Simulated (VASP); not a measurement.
# SnF2: NMR shieldings, part 2 of 3

What are the shielding tensors of SnF2? The cell has space group P2_12_12_1. The start is a cell from a database of measured crystal structures.

VASP 6.6.1, plane waves and PAW; the level of theory is named at each step.

So far. Step 2 (Ground state): The cell has a gap of 2.79 eV on this mesh and a pressure of +3.3 GPa, which holds the misfit of the given cell and coordinates with this functional, and any error of cutoff, mesh and data sets. Spin-orbit coupling is left out, which can shift or reorder these edges. Forces of up to 3.2 eV/Å remain in these settings, which points to faulty coordinates in the entry.

### 3. Shielding tensors

This step: chemical shifts by linear response (GIPAW), LDA; plane waves and PAW (Sn_d, F) (VASP 6.6.1).

LCHIMAG computes the induced currents by linear response. It needs tightly converged orbitals and a cutoff well above the default; LEFG adds the field gradients at no cost.

Contents of INCAR:

```
SYSTEM = SnF2
PREC = Accurate
ENCUT = 520
EDIFF = 1E-08
NELM = 100
ISMEAR = 0
SIGMA = 0.01
LREAL = Auto
ALGO = Normal
GGA = CA
NBANDS = 69
LWAVE = .FALSE.
LCHARG = .FALSE.
KPAR = 4
LCHIMAG = .TRUE.
LEFG = .TRUE.
DQ = 0.001
ICHIBARE = 1
LNMR_SYM_RED = .TRUE.
```

Contents of POSCAR:

```
SnF2
1.0
    4.9889000000      0.0000000000      0.0000000000
    0.0000000000      5.1392000000      0.0000000000
    0.0000000000      0.0000000000      8.4777000000
Sn F
4 8
Direct
    0.7260000000      0.5230000000      0.3700000000
    0.7740000000      0.4770000000      0.8700000000
    0.2260000000      0.9770000000      0.6300000000
    0.2740000000      0.0230000000      0.1300000000
    0.6220000000      0.7020000000      0.1150000000
    0.8780000000      0.2980000000      0.6150000000
    0.1220000000      0.7980000000      0.8850000000
    0.3780000000      0.2020000000      0.3850000000
    0.4590000000      0.6630000000      0.5040000000
    0.0410000000      0.3370000000      0.0040000000
    0.9590000000      0.8370000000      0.4960000000
    0.5410000000      0.1630000000      0.9960000000
```

Contents of KPOINTS:

```
Automatic mesh
0
Gamma
6 6 4
0 0 0
```

PAW data sets: Sn_d and F (LDA family, release 64).

Started as:

```
$ mpirun -np 4 vasp_std
```

The log of the run:

```text
[banner, memory and clock lines left out]
running    4 mpi-ranks, on    1 nodes
 distrk:  each k-point on    1 cores,    4 groups
 distr:  one band on    1 cores,    1 groups

 POSCAR found type information on POSCAR SnF
 POSCAR found :  2 types and      12 ions
 LDA part: xc-table for (Slater(with rela. corr.)+CA(PZ))
 , standard interpolation
 POSCAR, INCAR and KPOINTS ok, starting setup
 FFT: planning ... GRIDC
 FFT: planning ... GRID_SOFT
 FFT: planning ... GRID
 WAVECAR not read
 entering main loop
       N       E                     dE             d eps       ncg     rms          rms(c)
DAV:   1     0.175049200291E+04    0.17505E+04   -0.52574E+04  7605   0.228E+03
DAV:   2     0.304487742673E+03   -0.14460E+04   -0.13746E+04  7248   0.715E+02
DAV:   3    -0.369818079224E+02   -0.34147E+03   -0.32824E+03  7286   0.275E+02
DAV:   4    -0.668441377618E+02   -0.29862E+02   -0.29336E+02  7560   0.880E+01
DAV:   5    -0.678339850182E+02   -0.98985E+00   -0.98675E+00  7157   0.173E+01    0.151E+01
DAV:   6    -0.615185461209E+02    0.63154E+01   -0.22622E+01 10176   0.289E+01    0.619E+00
DAV:   7    -0.614144163271E+02    0.10413E+00   -0.19402E+00  6999   0.589E+00    0.323E+00
DAV:   8    -0.612887493178E+02    0.12567E+00   -0.27573E-01  8565   0.302E+00    0.809E-01
DAV:   9    -0.612785438166E+02    0.10206E-01   -0.31001E-02  9795   0.154E+00    0.242E-01
DAV:  10    -0.612792828423E+02   -0.73903E-03   -0.73300E-03  7614   0.543E-01    0.120E-01
DAV:  11    -0.612795332724E+02   -0.25043E-03   -0.95673E-04  7213   0.147E-01    0.534E-02
DAV:  12    -0.612795138720E+02    0.19400E-04   -0.22952E-04  9107   0.128E-01    0.300E-02
DAV:  13    -0.612795229755E+02   -0.91034E-05   -0.67962E-05  7448   0.409E-02    0.223E-02
DAV:  14    -0.612795176093E+02    0.53662E-05   -0.24330E-05  8892   0.385E-02    0.415E-03
DAV:  15    -0.612795179435E+02   -0.33420E-06   -0.56165E-06  7499   0.133E-02    0.284E-03
DAV:  16    -0.612795178973E+02    0.46253E-07   -0.68556E-07  8741   0.607E-03    0.607E-04
DAV:  17    -0.612795179140E+02   -0.16787E-07   -0.13981E-07  6566   0.202E-03    0.324E-04
DAV:  18    -0.612795179143E+02   -0.29104E-09   -0.51069E-09  3942   0.545E-04
ion   1
     0.0000000     0.4933530     0.1137096     0.5748870    -0.0360844     0.1660830
     0.0000571     0.4933530     0.1137096     0.5748870    -0.0360845     0.1660830
     0.0000787     0.4933529     0.1137097     0.5748870    -0.0360845     0.1660830
     0.0001083     0.4933529     0.1137097     0.5748870    -0.0360846     0.1660830
     0.0001492     0.4933528     0.1137098     0.5748870    -0.0360848     0.1660831

     0.0000000   -95.5218713   107.7558251    27.7598402  -172.8660810    70.2097890
     0.0000571   -95.5024549   107.7358173    27.7563231  -172.8337264    70.1971039
     0.0000787   -95.4920185   107.7251247    27.7545561  -172.8164428    70.1903495
     0.0001083   -95.4753485   107.7080830    27.7518089  -172.7889015    70.1795997
     0.0001492   -95.4488309   107.6810353    27.7475613  -172.7451967    70.1625630

ion   2
     0.0000000     0.4933530    -0.1137096     0.5748870     0.0360844     0.1660830
     0.0000571     0.4933530    -0.1137096     0.5748870     0.0360845     0.1660830
     0.0000787     0.4933529    -0.1137097     0.5748870     0.0360845     0.1660830
     0.0001083     0.4933529    -0.1137097     0.5748870     0.0360846     0.1660830
     0.0001492     0.4933528    -0.1137098     0.5748870     0.0360848     0.1660831

     0.0000000   -95.5218713  -107.7558251    27.7598402   172.8660810    70.2097890
     0.0000571   -95.5024549  -107.7358173    27.7563231   172.8337264    70.1971039
     0.0000787   -95.4920185  -107.7251247    27.7545561   172.8164428    70.1903495
     0.0001083   -95.4753485  -107.7080830    27.7518089   172.7889015    70.1795997
     0.0001492   -95.4488309  -107.6810353    27.7475613   172.7451967    70.1625630

ion   3
     0.0000000    -0.4933530     0.1137096     0.5748870     0.0360844     0.1660830
     0.0000571    -0.4933530     0.1137096     0.5748870     0.0360845     0.1660830
     0.0000787    -0.4933529     0.1137097     0.5748870     0.0360845     0.1660830
     0.0001083    -0.4933529     0.1137097     0.5748870     0.0360846     0.1660830
     0.0001492    -0.4933528     0.1137098     0.5748870     0.0360848     0.1660831

     0.0000000    95.5218713   107.7558251    27.7598402   172.8660810    70.2097890
     0.0000571    95.5024549   107.7358173    27.7563231   172.8337264    70.1971039
     0.0000787    95.4920185   107.7251247    27.7545561   172.8164428    70.1903495
     0.0001083    95.4753485   107.7080830    27.7518089   172.7889015    70.1795997
     0.0001492    95.4488309   107.6810353    27.7475613   172.7451967    70.1625630

ion   4
     0.0000000    -0.4933530    -0.1137096     0.5748870    -0.0360844     0.1660830
     0.0000571    -0.4933530    -0.1137096     0.5748870    -0.0360845     0.1660830
     0.0000787    -0.4933529    -0.1137097     0.5748870    -0.0360845     0.1660830
     0.0001083    -0.4933529    -0.1137097     0.5748870    -0.0360846     0.1660830
     0.0001492    -0.4933528    -0.1137098     0.5748870    -0.0360848     0.1660831

     0.0000000    95.5218713  -107.7558251    27.7598402  -172.8660810    70.2097890
     0.0000571    95.5024549  -107.7358173    27.7563231  -172.8337264    70.1971039
     0.0000787    95.4920185  -107.7251247    27.7545561  -172.8164428    70.1903495
     0.0001083    95.4753485  -107.7080830    27.7518089  -172.7889015    70.1795997
     0.0001492    95.4488309  -107.6810353    27.7475613  -172.7451967    70.1625630

ion   5
     0.0000000     7.3464293    -3.4637369    -5.6219195     3.0160529    -0.1562377
     0.0000310     7.3464292    -3.4637369    -5.6219195     3.0160529    -0.1562377
     0.0000427     7.3464292    -3.4637368    -5.6219194     3.0160529    -0.1562377
     0.0000588     7.3464291    -3.4637368    -5.6219194     3.0160528    -0.1562377
     0.0000810     7.3464288    -3.4637367    -5.6219192     3.0160527    -0.1562377

     0.0000000    29.8331471   -13.7404191   -22.1169480    11.9529217    -0.2905363
     0.0000310    29.8331357   -13.7404139   -22.1169396    11.9529171    -0.2905362
     0.0000427    29.8331281   -13.7404104   -22.1169341    11.9529141    -0.2905362
     0.0000588    29.8331153   -13.7404046   -22.1169247    11.9529090    -0.2905361
     0.0000810    29.8330938   -13.7403947   -22.1169089    11.9529004    -0.2905360

ion   6
     0.0000000     7.3464293     3.4637369    -5.6219195    -3.0160529    -0.1562377
     0.0000310     7.3464292     3.4637369    -5.6219195    -3.0160529    -0.1562377
[...]
RMM:  10    -0.331634456293E+03   -0.20085E-06   -0.37897E-07  9226   0.121E-03
RMM:  11    -0.331634456312E+03   -0.19783E-07   -0.73752E-08  6624   0.467E-04
RMM:  12    -0.331634456316E+03   -0.30543E-08   -0.55508E-09  4453   0.251E-04
BDIR= 3  IDIR= 1  IQ=  0
DAV:   1    -0.230751166513E+04   -0.23075E+04   -0.21345E-09  3732   0.319E-04
DAV:   2    -0.230751166513E+04    0.27285E-11   -0.68956E-10  3687   0.178E-04
       N       E                     dE             d eps       ncg     rms
RMM:   1    -0.302145276468E+03   -0.30215E+03   -0.52430E+02  8078   0.109E+02
RMM:   2    -0.329127837151E+03   -0.26983E+02   -0.13639E+02 11898   0.347E+01
RMM:   3    -0.331411942422E+03   -0.22841E+01   -0.66447E+00 12132   0.777E+00
RMM:   4    -0.331621489196E+03   -0.20955E+00   -0.49204E-01 12064   0.200E+00
RMM:   5    -0.331639130537E+03   -0.17641E-01   -0.59698E-02 12319   0.565E-01
RMM:   6    -0.331640808293E+03   -0.16778E-02   -0.32403E-03 12062   0.145E-01
RMM:   7    -0.331640947872E+03   -0.13958E-03   -0.51523E-04 12383   0.431E-02
RMM:   8    -0.331640963791E+03   -0.15919E-04   -0.29426E-05 12078   0.119E-02
RMM:   9    -0.331640965282E+03   -0.14910E-05   -0.57248E-06 11839   0.387E-03
RMM:  10    -0.331640965483E+03   -0.20059E-06   -0.38111E-07  9198   0.121E-03
RMM:  11    -0.331640965503E+03   -0.19980E-07   -0.75034E-08  6592   0.467E-04
RMM:  12    -0.331640965506E+03   -0.30041E-08   -0.54638E-09  4410   0.250E-04
BDIR= 3  IDIR= 1  IQ=  1
DAV:   1    -0.230750695676E+04   -0.23075E+04   -0.95922E-02  8871   0.140E+00
DAV:   2    -0.230750765021E+04   -0.69345E-03   -0.69345E-03  6939   0.384E-01
DAV:   3    -0.230750766982E+04   -0.19618E-04   -0.19618E-04  9028   0.676E-02
DAV:   4    -0.230750767033E+04   -0.50756E-06   -0.50747E-06  8539   0.960E-03
DAV:   5    -0.230750767034E+04   -0.13122E-07   -0.13049E-07  6469   0.135E-03
DAV:   6    -0.230750767035E+04   -0.51659E-09   -0.58309E-09  4079   0.439E-04
       N       E                     dE             d eps       ncg     rms
RMM:   1    -0.302147363688E+03   -0.30215E+03   -0.52436E+02  8077   0.109E+02
RMM:   2    -0.329133717484E+03   -0.26986E+02   -0.13642E+02 11900   0.347E+01
RMM:   3    -0.331416871718E+03   -0.22832E+01   -0.66531E+00 12133   0.778E+00
RMM:   4    -0.331626367757E+03   -0.20950E+00   -0.49077E-01 12064   0.200E+00
RMM:   5    -0.331644025132E+03   -0.17657E-01   -0.59842E-02 12324   0.566E-01
RMM:   6    -0.331645706852E+03   -0.16817E-02   -0.32434E-03 12071   0.145E-01
RMM:   7    -0.331645846669E+03   -0.13982E-03   -0.51664E-04 12397   0.432E-02
RMM:   8    -0.331645862640E+03   -0.15970E-04   -0.29476E-05 12095   0.119E-02
RMM:   9    -0.331645864137E+03   -0.14979E-05   -0.57579E-06 11865   0.388E-03
RMM:  10    -0.331645864339E+03   -0.20158E-06   -0.38236E-07  9228   0.121E-03
RMM:  11    -0.331645864359E+03   -0.20143E-07   -0.76292E-08  6621   0.466E-04
RMM:  12    -0.331645864362E+03   -0.29484E-08   -0.53938E-09  4448   0.249E-04
BDIR= 3  IDIR= 2  IQ= -1
DAV:   1    -0.230751073730E+04   -0.23075E+04   -0.96615E-02  8092   0.137E+00
DAV:   2    -0.230751142784E+04   -0.69054E-03   -0.69054E-03  7021   0.380E-01
DAV:   3    -0.230751144754E+04   -0.19700E-04   -0.19700E-04  8698   0.674E-02
DAV:   4    -0.230751144815E+04   -0.60681E-06   -0.60691E-06  8270   0.106E-02
DAV:   5    -0.230751144816E+04   -0.16453E-07   -0.16345E-07  7259   0.166E-03
DAV:   6    -0.230751144816E+04   -0.52114E-09   -0.53136E-09  4115   0.395E-04
       N       E                     dE             d eps       ncg     rms
RMM:   1    -0.304169863581E+03   -0.30417E+03   -0.53640E+02  8277   0.107E+02
RMM:   2    -0.329132266219E+03   -0.24962E+02   -0.12324E+02 11857   0.326E+01
RMM:   3    -0.331258250970E+03   -0.21260E+01   -0.51385E+00 12172   0.736E+00
RMM:   4    -0.331415404413E+03   -0.15715E+00   -0.44101E-01 12072   0.189E+00
RMM:   5    -0.331428891737E+03   -0.13487E-01   -0.40151E-02 12334   0.527E-01
RMM:   6    -0.331430128227E+03   -0.12365E-02   -0.30685E-03 12082   0.138E-01
RMM:   7    -0.331430230605E+03   -0.10238E-03   -0.32383E-04 12378   0.401E-02
RMM:   8    -0.331430242840E+03   -0.12235E-04   -0.30816E-05 12032   0.116E-02
RMM:   9    -0.331430244114E+03   -0.12746E-05   -0.41695E-06 11834   0.371E-03
RMM:  10    -0.331430244294E+03   -0.18001E-06   -0.46255E-07  9223   0.120E-03
RMM:  11    -0.331430244314E+03   -0.20021E-07   -0.65790E-08  6570   0.452E-04
RMM:  12    -0.331430244317E+03   -0.27690E-08   -0.69035E-09  4404   0.243E-04
BDIR= 3  IDIR= 2  IQ=  0
DAV:   1    -0.230751166513E+04   -0.23075E+04   -0.21340E-09  3732   0.319E-04
DAV:   2    -0.230751166513E+04    0.76852E-10   -0.69314E-10  3687   0.178E-04
       N       E                     dE             d eps       ncg     rms
RMM:   1    -0.304166020570E+03   -0.30417E+03   -0.53635E+02  8276   0.107E+02
RMM:   2    -0.329156641925E+03   -0.24991E+02   -0.12342E+02 11860   0.326E+01
RMM:   3    -0.331281133853E+03   -0.21245E+01   -0.51500E+00 12171   0.736E+00
RMM:   4    -0.331438367833E+03   -0.15723E+00   -0.44066E-01 12066   0.189E+00
RMM:   5    -0.331451916617E+03   -0.13549E-01   -0.40398E-02 12326   0.527E-01
RMM:   6    -0.331453160178E+03   -0.12436E-02   -0.30760E-03 12065   0.139E-01
RMM:   7    -0.331453263553E+03   -0.10338E-03   -0.32740E-04 12362   0.402E-02
RMM:   8    -0.331453275941E+03   -0.12388E-04   -0.31190E-05 12007   0.116E-02
RMM:   9    -0.331453277233E+03   -0.12924E-05   -0.42230E-06 11811   0.372E-03
RMM:  10    -0.331453277416E+03   -0.18281E-06   -0.47260E-07  9181   0.120E-03
RMM:  11    -0.331453277436E+03   -0.19989E-07   -0.65761E-08  6532   0.452E-04
RMM:  12    -0.331453277439E+03   -0.27322E-08   -0.66956E-09  4377   0.243E-04
BDIR= 3  IDIR= 2  IQ=  1
DAV:   1    -0.230751116924E+04   -0.23075E+04   -0.96619E-02  8076   0.137E+00
DAV:   2    -0.230751185976E+04   -0.69052E-03   -0.69052E-03  7021   0.380E-01
DAV:   3    -0.230751187948E+04   -0.19714E-04   -0.19714E-04  8703   0.675E-02
DAV:   4    -0.230751188008E+04   -0.59843E-06   -0.59846E-06  8257   0.106E-02
DAV:   5    -0.230751188009E+04   -0.16124E-07   -0.16060E-07  7251   0.165E-03
DAV:   6    -0.230751188009E+04   -0.44156E-09   -0.51774E-09  4110   0.391E-04
       N       E                     dE             d eps       ncg     rms
RMM:   1    -0.304174255853E+03   -0.30417E+03   -0.53647E+02  8276   0.107E+02
RMM:   2    -0.329172865158E+03   -0.24999E+02   -0.12347E+02 11861   0.326E+01
RMM:   3    -0.331302051062E+03   -0.21292E+01   -0.51546E+00 12171   0.736E+00
RMM:   4    -0.331459755218E+03   -0.15770E+00   -0.44312E-01 12074   0.190E+00
RMM:   5    -0.331473325393E+03   -0.13570E-01   -0.40451E-02 12334   0.528E-01
RMM:   6    -0.331474566280E+03   -0.12409E-02   -0.30678E-03 12083   0.138E-01
RMM:   7    -0.331474668181E+03   -0.10190E-03   -0.32321E-04 12373   0.400E-02
RMM:   8    -0.331474680484E+03   -0.12303E-04   -0.31287E-05 12034   0.116E-02
RMM:   9    -0.331474681778E+03   -0.12937E-05   -0.42222E-06 11841   0.372E-03
RMM:  10    -0.331474681962E+03   -0.18371E-06   -0.47645E-07  9220   0.120E-03
RMM:  11    -0.331474681982E+03   -0.20128E-07   -0.66274E-08  6566   0.453E-04
RMM:  12    -0.331474681984E+03   -0.27674E-08   -0.68815E-09  4404   0.243E-04
       N       E                     dE             d eps       ncg     rms
RLQ:   1    -0.174138922307E+02   -0.17414E+02   -0.84014E+02  9263   0.189E+02
RLQ:   2    -0.180502404333E+02   -0.63635E+00   -0.17819E+00 11685   0.390E+00
RLQ:   3    -0.181017069136E+02   -0.51466E-01   -0.11629E-01 11315   0.832E-01
RLQ:   4    -0.181072819501E+02   -0.55750E-02   -0.11095E-02 12001   0.240E-01
RLQ:   5    -0.181078105680E+02   -0.52862E-03   -0.18339E-03 12377   0.713E-02
RLQ:   6    -0.181078624490E+02   -0.51881E-04   -0.82087E-05 12042   0.178E-02
RLQ:   7    -0.181078662919E+02   -0.38430E-05   -0.14888E-05 12472   0.601E-03
RLQ:   8    -0.181078666711E+02   -0.37920E-06   -0.68321E-07 11241   0.147E-03
RLQ:   9    -0.181078667012E+02   -0.30040E-07   -0.10791E-07  7056   0.509E-04
RLQ:  10    -0.181078667037E+02   -0.24884E-08   -0.41441E-09  4205   0.232E-04
```

It took 65 min on 4 MPI ranks of AMD EPYC 9R45, shared host; peak memory 11 GiB; 4.2 h of CPU time.

(Continued in part 3 of 3.)

[Lines on the potential files, build, host, timing and source positions are cut from VASP's logs without a mark.]

[Logs are printed without paths, hosts, clocks, repeated set-up lines and the standing remarks that a program may print on its own settings, such as how far it seeks lower states.]

[Hosts, paths, dates, database ids (printed as entryN), source tags and the programs' standing remarks are cut or masked in the printed files.]
